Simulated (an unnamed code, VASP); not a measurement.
## KScSe2 in two plane-wave programs

One calculation is typed for both programs; each brings its own data sets and cutoff. How far apart do they land? The cell is invented: As first built, before any earlier steps moved the atoms: it takes the ScAgSe2 structure with some of its atoms replaced by other elements, volume scaled by an estimate. It may not be a known or stable phase. The cell comes out of the VASP series on this material, whose earlier steps may have relaxed, scaled or displaced it; both programs get it as it stands.

Calculated with the unnamed code; plane waves, with VASP 6.6.1 beside it; relaxation of cell and atoms at PBE and band structure at HSE06.

## 1. Set-up

The structure is trigonal, space group P-3m1 (No. 164). Conventional cell: a = 3.992 Å, b = 3.992 Å, c = 7.783 Å, α = 90.00°, β = 90.00°, γ = 120.00°. Se has 3 Sc at 2.76 Å and 3 K at 3.31 Å nearest. Sc has 6 Se at 2.76 Å nearest. K has 6 Se at 3.31 Å nearest. As first built, before any earlier steps moved the atoms: sites of the ScAgSe2 structure (space group 164) filled with other elements, volume scaled by an estimate. Farther neighbours and most contacts between anions are not listed.

## 2. The unnamed code: relaxation of cell and atoms, PBE

The unnamed code runs on its default PAW (the set named soft_2) files.

The relaxed volume is the usual yardstick between codes: its relative difference is about their pressure difference at one cell divided by the bulk modulus.

Input file input.yaml:

```yaml
crystal:
  lattice:
    - [3.9922854178, 0.0, 0.0]
    - [-1.9961427089, 3.4574202301, 0.0]
    - [0.0, 0.0, 7.7829970613]
  atoms:
    - { symbol: Se, position: [0.33333333, 0.66666667, 0.1941060751] }
    - { symbol: Se, position: [0.66666667, 0.33333333, 0.8058939249] }
    - { symbol: Sc, position: [0.0, 0.0, 0.0] }
    - { symbol: K, position: [0.0, 0.0, 0.5] }
hamiltonian:
  xc: pbe
  pseudopotentials: { kind: paw }
kpoints:
  mp_grid: { grid: [8, 8, 4] }
scf:
  occupations: { method: fermi_dirac, width: 0.05 }
relax:
  f_tol: 0.01
  max_steps: 60
  cell: { stress_tol: 0.05 }
output:
  forces: true
  stress: true
```

Started as:

```bash
dft run input.yaml --threads 4 --pin off --max-ram 9216MiB --backend cpu --events-out ev --progress --plain --runs-dir out
```

Numbers of over 12 decimals in the logs are rounded to 6 here.

The log of the run:

```text
Engine: dft, aarch64-unknown-linux-gnu
Pseudopotentials: kind: paw
Pseudopotential: Se, paw, valence charge 16, recommended cutoff 420 eV (normal), Se.paw
Pseudopotential: Sc, paw, valence charge 11, recommended cutoff 420 eV (normal), Sc.paw
Pseudopotential: K, paw, valence charge 9, recommended cutoff 420 eV (normal), K.paw
Functional definition: PBE
  parameter kappa = 0.804
  parameter beta = 0.066725
  exchange = pbe_x(kappa = kappa, mu = beta*pi^2/3)
  correlation = pbe_c(beta = beta)
Crystal: 4 atoms, lattice volume = 107.429 Å³
Basis set: ecut = 420 eV, 2127 PW (Γ), exchange–correlation on 54×54×108 points (8 copies of the dense FFT grid, shifted against one another)
Bands: 32, of which v1, the nominal top of the filled ones, is band 26 counted from 1 (25 counted from 0)
Symmetry: 12 space group operations
Space group: P-3m1 (ITA 164), of the structure as read, at distance tolerance 4.8e-5 Å
k-points: 35 of 256
Non-local potential: Se, projectors of the file, l = 0: 2, l = 1: 2, l = 2: 3, l = 3: 1
Non-local potential: Sc, projectors of the file, l = 0: 3, l = 1: 2, l = 2: 3, l = 3: 1
Non-local potential: K, projectors of the file, l = 0: 3, l = 1: 2, l = 2: 2
PAW form: soft (Blöchl's): semilocal exchange-correlation on the pseudo side does not see the compensation charge
PAW one-centre angular grid: Se, 590 points (default); XC on 64 Gauss nodes
PAW one-centre angular grid: Sc, 590 points (default); XC on 64 Gauss nodes
PAW one-centre angular grid: K, 110 points (default); XC on 64 Gauss nodes
Initial density: superposition of atomic densities (neutral atoms: chi_scale 0, normalization atom), corrected by the library's trained network
Initial wavefunctions: pseudopotential atomic-orbital guess
Functional: x = pbe(κ = 0.804, μ = 0.219515), c = pbe(β = 0.066725)
SCF iter   1: F=—  HF=-14618.160624 eV  |F-HF|=—  |Δ(HF+E_count)|=         —  Δρ=8.84e-4  dr2=8.39e-4  ethr=1.77e-3  ⟨swp⟩=6.7  Hψ=4694  notcnv=0
preconditioner: auto → Resta (q_TF=auto, 2.418 Å⁻¹)  ε∞=3.8  [insulator: Δε(μ)=1.395 eV  Ē_g=9.971 eV  σ=0.050 eV  W_gap=1.00  n_scr=22 (ndim 8)  ℏωp=16.8 eV  f_vac=0.086  D(μ)=0.00/eV (n_scr^D=0)  ε∞_Penn≈3.8]
SCF iter   2: F=—  HF=-14618.160317 eV  |F-HF|=—  |Δ(HF+E_count)|=   3.07e-4  Δρ=4.22e-4  dr2=1.57e-4  ethr=1.61e-6  ⟨swp⟩=2.0  Hψ=2220  notcnv=0
SCF iter   3: F=—  HF=-14618.160389 eV  |F-HF|=—  |Δ(HF+E_count)|=   7.22e-5  Δρ=2.16e-4  dr2=3.49e-5  ethr=3.01e-7  ⟨swp⟩=2.0  Hψ=1299  notcnv=0
SCF iter   4: F=—  HF=-14618.160443 eV  |F-HF|=—  |Δ(HF+E_count)|=   5.33e-5  Δρ=4.17e-5  dr2=2.74e-6  ethr=6.71e-8  ⟨swp⟩=2.0  Hψ=1381  notcnv=0
SCF iter   5: F=—  HF=-14618.160444 eV  |F-HF|=—  |Δ(HF+E_count)|=   1.32e-6  Δρ=1.01e-5  dr2=1.60e-7  ethr=5.26e-9  ⟨swp⟩=2.0  Hψ=1375  notcnv=0
SCF iter   6: F=-14618.160444 eV  HF=-14618.160444 eV  |F-HF|=3.79e-8  |Δ(HF+E_count)|=   1.38e-7  Δρ=4.17e-6  dr2=3.27e-8  ethr=1.92e-10  ⟨swp⟩=4.0  Hψ=3952  notcnv=0
SCF 1 converged in 6 iterations: F = -14618.160444 eV  dr2 = 3.27e-8
  greatest PAW one-centre occupation: 1.000 electrons in one spin orbital (limit 2), on the Se atom at site 1 (counted from 0), in its partial waves of l = 2
relax step   1: F+E_penalty+E_count = -14618.16044424 eV  Δ(F+E_penalty+E_count) = +0.000e0 eV  max|allowed force component| = 4.351e-2 eV/Å  Δτ_max = 0.0000 Å  P = -0.113 GPa  Ω = 107.429 Å³  (6 SCF iters, dr2 threshold 1.00e-7 eV, accepted)
[...]
relax step   2: F+E_penalty+E_count = -14618.16032506 eV  Δ(F+E_penalty+E_count) = +1.192e-4 eV  max|allowed force component| = 5.323e-2 eV/Å  Δτ_max = 0.0107 Å  P = +0.123 GPa  Ω = 107.259 Å³  energy of the carried Pulay correction = +1.011e-5 eV  (6 SCF iters, dr2 threshold 1.18e-7 eV, rejected (line search))
[...]
relax step   3: F+E_penalty+E_count = -14618.16069427 eV  Δ(F+E_penalty+E_count) = -2.500e-4 eV  max|allowed force component| = 2.049e-4 eV/Å  Δτ_max = 0.0048 Å  P = -0.001 GPa  Ω = 107.335 Å³  energy of the carried Pulay correction = +5.607e-6 eV  (9 SCF iters, accepted)
[...]
relax step   4: F+E_penalty+E_count = -14618.16068960 eV  Δ(F+E_penalty+E_count) = +4.669e-6 eV  max|allowed force component| = 2.027e-4 eV/Å  Δτ_max = 0.0000 Å  P = -0.001 GPa  Ω = 107.335 Å³  stress off target by 3.34e-3 GPa  SCF on the basis re-selected at this cell (its energy is not comparable with the rows above)  (3 SCF iters)
basis re-selected at this cell: Δ(F+E_penalty+E_count) = +4.669e-6 eV, ΔP = +0.000 GPa vs the last step (what re-selecting the basis moved, of the pressure what is left beyond the Pulay correction that the steps carried, after the strain that the cell walked since its last selection, with what the two solves' SCF thresholds leave and, on support functions, any second-order correction that the steps lacked; it is no m [...]
SCF converged after 3 iterations
Free energy (F): -14618.160690 eV
Harris-Foulkes:  -14618.160690 eV  (|F-HF|=5.46e-12)
Internal energy: -14618.160690 eV  (E = F + TS)
E sigma→0 (E₀):  -14618.160690 eV
Entropy (-TS):   -0.000000 eV (-0.000 meV/atom)
Fermi energy:    7.516564 eV
--- Per-component energies (eV) ---
  E_band       = -1050.809360
  E_kinetic    = 754.381124
  E_local      = -7054.857695  (includes V_loc(G=0)·N_el)
  E_nonlocal   = -1099.993629
  E_hartree    = 3273.720684
  E_xc         = -450.669636
  E_vxc        = -494.038686  (∫ρ·V_xc dr)
  E_paw        = -5558.036673  (= ΣΔE_a)
  E_vpaw       = 296.259010  (= ΣTr[D̂ρ^β])
  E_aug_tail   = -0.001218  (compensation charges beyond the density's cutoff)
  E_ewald      = -4482.703647
  E_smearing   = -0.000000  (= −TS)
  E_closure    = 0.000000  (closes the sum)
  Σ components = -14618.160690   (vs F -14618.160690, Δ=0.00e0)
--- Forces (eV/Å), atoms counted from 1 ---
  atom   1  Se     0.00000000     0.00000000    -0.00020274
  atom   2  Se    -0.00000000     0.00000000     0.00020274
  atom   3  Sc     0.00000000    -0.00000000     0.00000000
  atom   4  K     -0.00000000     0.00000000     0.00000000
  max |Σ_I F_I| component: 1.16e-18 eV/Å
--- Stress (GPa, compression-positive) ---
       -0.003077      -0.000000       0.000000
       -0.000000      -0.003077       0.000000
        0.000000       0.000000       0.003338
  P = ⅓ Tr σ = -0.0009 GPa (-0.009 kbar)
--- Relaxed structure (3 steps of the walk, 2 accepted, 1 SCFs on fresh bases) ---
  F+E_penalty+E_count = -14618.16068960 eV   max|allowed force component| = 2.027e-4 eV/Å   (the final SCF, on the basis selected at the relaxed cell)
  cell:  # Å, volume = 107.3348 Å³
    - [3.991416, 0.0, -1.9435606248047242e-19]
    - [-1.995708, 3.456668, 0]
    - [-3.788989472873329e-19, 0, 7.779571]
  atoms:
    - { symbol: Se, position: [0.333333, 0.666667, 0.193492] }
    - { symbol: Se, position: [0.666667, 0.333333, 0.806508] }
    - { symbol: Sc, position: [0, 0, 0] }
    - { symbol: K, position: [0, 0, 0.5] }
```

Elapsed: 6.2 s, on 4 threads of Arm Neoverse V1, shared host; peak memory 0.46 GiB; 23 s of CPU time.

## 3. VASP: relaxation of cell and atoms, PBE

The same cell, functional, mesh and smearing now go to VASP, with its own data sets and cutoff.

Lines of VASP's logs that name or quote its potential files are left out.

Input file INCAR:

```
SYSTEM = KScSe2
PREC = Accurate
ENCUT = 400
EDIFF = 1E-06
NELM = 100
ISMEAR = -1
SIGMA = 0.05
LREAL = .FALSE.
ALGO = Normal
GGA = PE
NBANDS = 22
LORBIT = 11
LWAVE = .FALSE.
LCHARG = .FALSE.
KPAR = 2
IBRION = 2
NSW = 60
ISIF = 3
EDIFFG = -0.01
```

Input file POSCAR:

```
KScSe2
1.0
    3.9922854178      0.0000000000      0.0000000000
   -1.9961427089      3.4574202301      0.0000000000
    0.0000000000      0.0000000000      7.7829970613
Se Sc K
2 1 1
Direct
    0.3333333300      0.6666666700      0.1941060751
    0.6666666700      0.3333333300      0.8058939249
    0.0000000000      0.0000000000      0.0000000000
    0.0000000000      0.0000000000      0.5000000000
```

Input file KPOINTS:

```
Automatic mesh
0
Gamma
8 8 4
0 0 0
```

The projector-augmented-wave data sets are Se, Sc_sv and K_sv (PBE family, release 64).

Started as:

```bash
mpirun -np 2 vasp_std
```

The log of the run:

```text
[banner, memory and clock lines left out]
running    2 mpi-ranks, on    1 nodes
 distrk:  each k-point on    1 cores,    2 groups
 distr:  one band on    1 cores,    1 groups

 POSCAR found type information on POSCAR SeScK
 POSCAR found :  3 types and       4 ions
 LDA part: xc-table for (Slater+PW92), standard interpolation
 POSCAR, INCAR and KPOINTS ok, starting setup
 FFT: planning ... GRIDC
 FFT: planning ... GRID_SOFT
 FFT: planning ... GRID
 WAVECAR not read
 entering main loop
       N       E                     dE             d eps       ncg     rms          rms(c)
DAV:   1     0.262223191663E+03    0.26222E+03   -0.11756E+04  1540   0.109E+03
DAV:   2     0.786121403118E+01   -0.25436E+03   -0.24445E+03  1608   0.372E+02
DAV:   3    -0.222220989901E+02   -0.30083E+02   -0.29210E+02  2840   0.105E+02
DAV:   4    -0.232489610891E+02   -0.10269E+01   -0.10239E+01  2078   0.164E+01
DAV:   5    -0.233100921942E+02   -0.61131E-01   -0.61112E-01  2642   0.370E+00    0.874E+00
DAV:   6    -0.207314759214E+02    0.25786E+01   -0.65525E+00  2234   0.229E+01    0.388E+00
DAV:   7    -0.206999684026E+02    0.31508E-01   -0.65192E-01  1930   0.442E+00    0.255E+00
DAV:   8    -0.206855520605E+02    0.14416E-01   -0.16324E-01  1978   0.225E+00    0.456E-01
DAV:   9    -0.206874038164E+02   -0.18518E-02   -0.40540E-02  2600   0.153E+00    0.264E-01
DAV:  10    -0.206875851212E+02   -0.18130E-03   -0.44236E-03  2224   0.765E-01    0.116E-01
DAV:  11    -0.206878585321E+02   -0.27341E-03   -0.11483E-03  2206   0.410E-01    0.660E-02
DAV:  12    -0.206878810929E+02   -0.22561E-04   -0.20310E-04  2484   0.171E-01    0.273E-02
DAV:  13    -0.206879421882E+02   -0.61095E-04   -0.95180E-05  1658   0.555E-02    0.970E-03
DAV:  14    -0.206879436762E+02   -0.14881E-05   -0.10481E-05  2230   0.302E-02    0.431E-03
DAV:  15    -0.206879442574E+02   -0.58117E-06   -0.20528E-06  1446   0.133E-02
   1 F= -.20687944E+02 E0= -.20687944E+02  d E =-.206879E+02
[...]
2 F= -.20688010E+02 E0= -.20688010E+02  d E =-.662325E-04
[...]
3 F= -.20688033E+02 E0= -.20688033E+02  d E =-.889116E-04
 curvature:  -1.12 expect dE=-0.832E-04 dE for cont linesearch -0.776E-06
 trial: gam= 0.93760 g(F)=  0.159E-06 g(S)=  0.741E-04 ort =-0.779E-05 (trialstep = 0.800E+00)
 search vector abs. value=  0.137E-03
 bond charge predicted
       N       E                     dE             d eps       ncg     rms          rms(c)
DAV:   1    -0.206883219423E+02   -0.28824E-03   -0.89262E-03  2028   0.897E-01    0.104E-01
DAV:   2    -0.206881176884E+02    0.20425E-03   -0.60256E-04  2410   0.336E-01    0.383E-02
DAV:   3    -0.206880751548E+02    0.42534E-04   -0.84474E-05  2132   0.576E-02    0.242E-02
DAV:   4    -0.206880680801E+02    0.70747E-05   -0.26741E-05  2776   0.431E-02    0.169E-02
DAV:   5    -0.206880667838E+02    0.12963E-05   -0.92286E-07  1438   0.689E-03    0.411E-03
DAV:   6    -0.206880661620E+02    0.62186E-06   -0.19186E-06  1646   0.768E-03
   4 F= -.20688066E+02 E0= -.20688066E+02  d E =-.329930E-04
 trial-energy change:   -0.000033  1 .order   -0.000035   -0.000054   -0.000016
 step:   1.1332(harm=  1.1332)  dis= 0.00159  next Energy=   -20.688071 (dE=-0.379E-04)
 reached required accuracy - stopping structural energy minimisation
```

OUTCAR, selected parts (step 3):

```text
ion  position               nearest neighbor table
   1  0.333  0.667  0.194-   3 2.76   3 2.76   3 2.76
   2  0.667  0.333  0.806-   3 2.76   3 2.76   3 2.76
   3  0.000  0.000  0.000-   1 2.76   2 2.76   2 2.76   1 2.76   2 2.76   1 2.76
   4  0.000  0.000  0.500-

  LATTYP: Found a hexagonal cell.
 ALAT       =     3.9922854178
 C/A-ratio  =     1.9495091775

 Subroutine GETGRP returns: Found 12 space group operations
 (whereof 12 operations were pure point group operations)

The static configuration has the point symmetry D_3d.

 Found     35 irreducible k-points:

   k-points           NKPTS =     35   k-points in BZ     NKDIM =     35   number of bands    NBANDS=     22

   dimension x,y,z NGX =    28 NGY =   28 NGZ =   54
   dimension x,y,z NGXF=    56 NGYF=   56 NGZF=  108

   ENCUT  =  400.0 eV  29.40 Ry    5.42 a.u.   6.51  6.51 12.69*2*pi/ulx,y,z

   NELECT =      32.0000    total number of electrons

 k-points in reciprocal lattice and weights: Automatic mesh
   0.00000000  0.00000000  0.00000000       0.004
   0.12500000  0.00000000  0.00000000       0.023
   0.25000000  0.00000000  0.00000000       0.023
   0.37500000  0.00000000  0.00000000       0.023
   0.50000000  0.00000000  0.00000000       0.012
   0.12500000  0.12500000  0.00000000       0.023
   0.25000000  0.12500000  0.00000000       0.047
   0.37500000  0.12500000  0.00000000       0.047
   0.25000000  0.25000000  0.00000000       0.023
[...]
0.25000000  0.25000000  0.50000000       0.023
   0.37500000  0.25000000  0.50000000       0.023

 average (electrostatic) potential at core
       1 -54.9192       2 -54.9192       3 -49.1307       4 -35.1458

 E-fermi :   2.8035

 k-point     1 :       0.0000    0.0000    0.0000
  band No.  band energies     occupation
    ...
     12       0.4543      2.00000
     13       0.4543      2.00000
     14       1.4869      2.00000
     15       2.1204      2.00000
     16       2.1204      2.00000
     17       3.9092      0.00000
     18       4.0474      0.00000
     19       4.0474      0.00000
     20       5.1260      0.00000
     21       5.9078      0.00000
    ...

 k-point     2 :       0.1250    0.0000    0.0000
  band No.  band energies     occupation
    ...
     12       0.1180      2.00000
     13       0.4762      2.00000
     14       1.2824      2.00000
     15       1.5886      2.00000
     16       1.8539      2.00000
     17       3.9419      0.00000
     18       4.1792      0.00000
     19       4.2978      0.00000
     20       5.4662      0.00000
     21       5.7837      0.00000
    ...

 k-point     3 :       0.2500    0.0000    0.0000
  band No.  band energies     occupation
    ...
     12      -0.4321      2.00000
     13       0.1084      2.00000
     14       0.5190      2.00000
     15       1.3845      2.00000
     16       1.4030      2.00000
     17       3.8052      0.00000
     18       4.5425      0.00000
     19       4.6419      0.00000
     20       5.4404      0.00000
     21       5.8622      0.00000
    ...

  Total        0.0132459      0.0132459      0.0312556      0.0000000     -0.0000000      0.0000000
  in kB        0.1974217      0.1974217      0.4658459      0.0000000     -0.0000000      0.0000000
  external PRESSURE =       0.2868964 kB  Pullay stress =       0.0000000 kB

  energy-cutoff  :      400.00
  volume of cell :      107.50
      direct lattice vectors                 reciprocal lattice vectors
     3.993610769 -0.000000000  0.000000000     0.250399966  0.144568503 -0.000000000
    -1.996805384  3.458568017 -0.000000000     0.000000000  0.289137006 -0.000000000
     0.000000000  0.000000000  7.782777503     0.000000000  0.000000000  0.128488833

 POSITION                                       TOTAL-FORCE (eV/Angst)
 -----------------------------------------------------------------------------------
     -0.00000      2.30571      1.50636         0.000000      0.000000      0.002736
      1.99681      1.15286      6.27641        -0.000000     -0.000000     -0.002736
      3.99361     -0.00000      0.00000         0.000000     -0.000000      0.000000
      3.99361     -0.00000      3.89139         0.000000      0.000000      0.000000
 -----------------------------------------------------------------------------------
    total drift:                                0.000000     -0.000000     -0.000000

  FREE ENERGIE OF THE ION-ELECTRON SYSTEM (eV)
  ---------------------------------------------------
  free  energy   TOTEN  =       -20.6880661620 eV

  energy  without entropy=      -20.6880661041  energy(sigma->0) =      -20.68806613

 reached required accuracy - stopping structural energy minimisation

 total charge
# of ion       s       p       d       tot
------------------------------------------
    1        1.438   2.455   0.011   3.905
    2        1.438   2.455   0.011   3.905
    3        2.182   6.141   0.928   9.251
    4        1.962   5.579   0.035   7.576
--------------------------------------------------
tot          7.021  16.631   0.984  24.636

[... 3 further parts left out ...]
```

CONTCAR:

```
KScSe2
   1.00000000000000
     3.9936107685464410   -0.0000000000000000    0.0000000000000000
    -1.9968053842732205    3.4585680171559705   -0.0000000000000000
     0.0000000000000000    0.0000000000000000    7.7827775026765229
  Se              Sc              K
     2     1     1
Direct
     0.3333333300000021    0.6666666699999979    0.1935507778939885
     0.6666666699999979    0.3333333300000021    0.8064492221060114
     1.0000000000000000    0.0000000000000000    0.0000000000000000
     1.0000000000000000    0.0000000000000000    0.5000000000000000
```

The run keeps the 12 symmetry operations of its start, so it cannot find a distortion of lower symmetry.

## 4. Comparison

Known differences besides the PAW data sets themselves: both relaxations stop at a tolerance, which leaves soft axes loose, and VASP keeps its plane-wave basis; the data sets hold 52 valence electrons in the unnamed code (default PAW (the set named soft_2) files) and 32 in VASP; the cutoff is 420 eV in the unnamed code and 400 eV in VASP; VASP leaves aspherical gradient terms in its spheres out (LASPH is not set), the unnamed code keeps them; the unnamed code adds a Pulay correction to the stress that steers its cell, VASP none. Total energies have different zeros and are not compared.

Both answers:

```tsv
quantity	unnamed code	VASP	difference
volume (Å³)	107.33	107.50	-0.15 %
edge a after relaxation, in the typed setting (Å)	3.991	3.994	-0.06 %
edge c after relaxation, in the typed setting (Å)	7.780	7.783	-0.04 %
```

The walks stopped with 0.00 GPa left in the unnamed code and 0.03 GPa in VASP; each walk ends within a tolerance, so the volume difference is uncertain by about these residues over the bulk modulus, most in soft cells.

(Continued in part 2 of 2.)

[Lines on the potential files, build, host, timing and source positions are cut from VASP's logs without a mark.]

[Logs are printed without paths, hosts, clocks, repeated set-up lines and the standing remarks that a program may print on its own settings, such as how far it seeks lower states.]

[Hosts, paths, dates, database ids (printed as entryN), source tags and the programs' standing remarks are cut or masked in the printed files.]
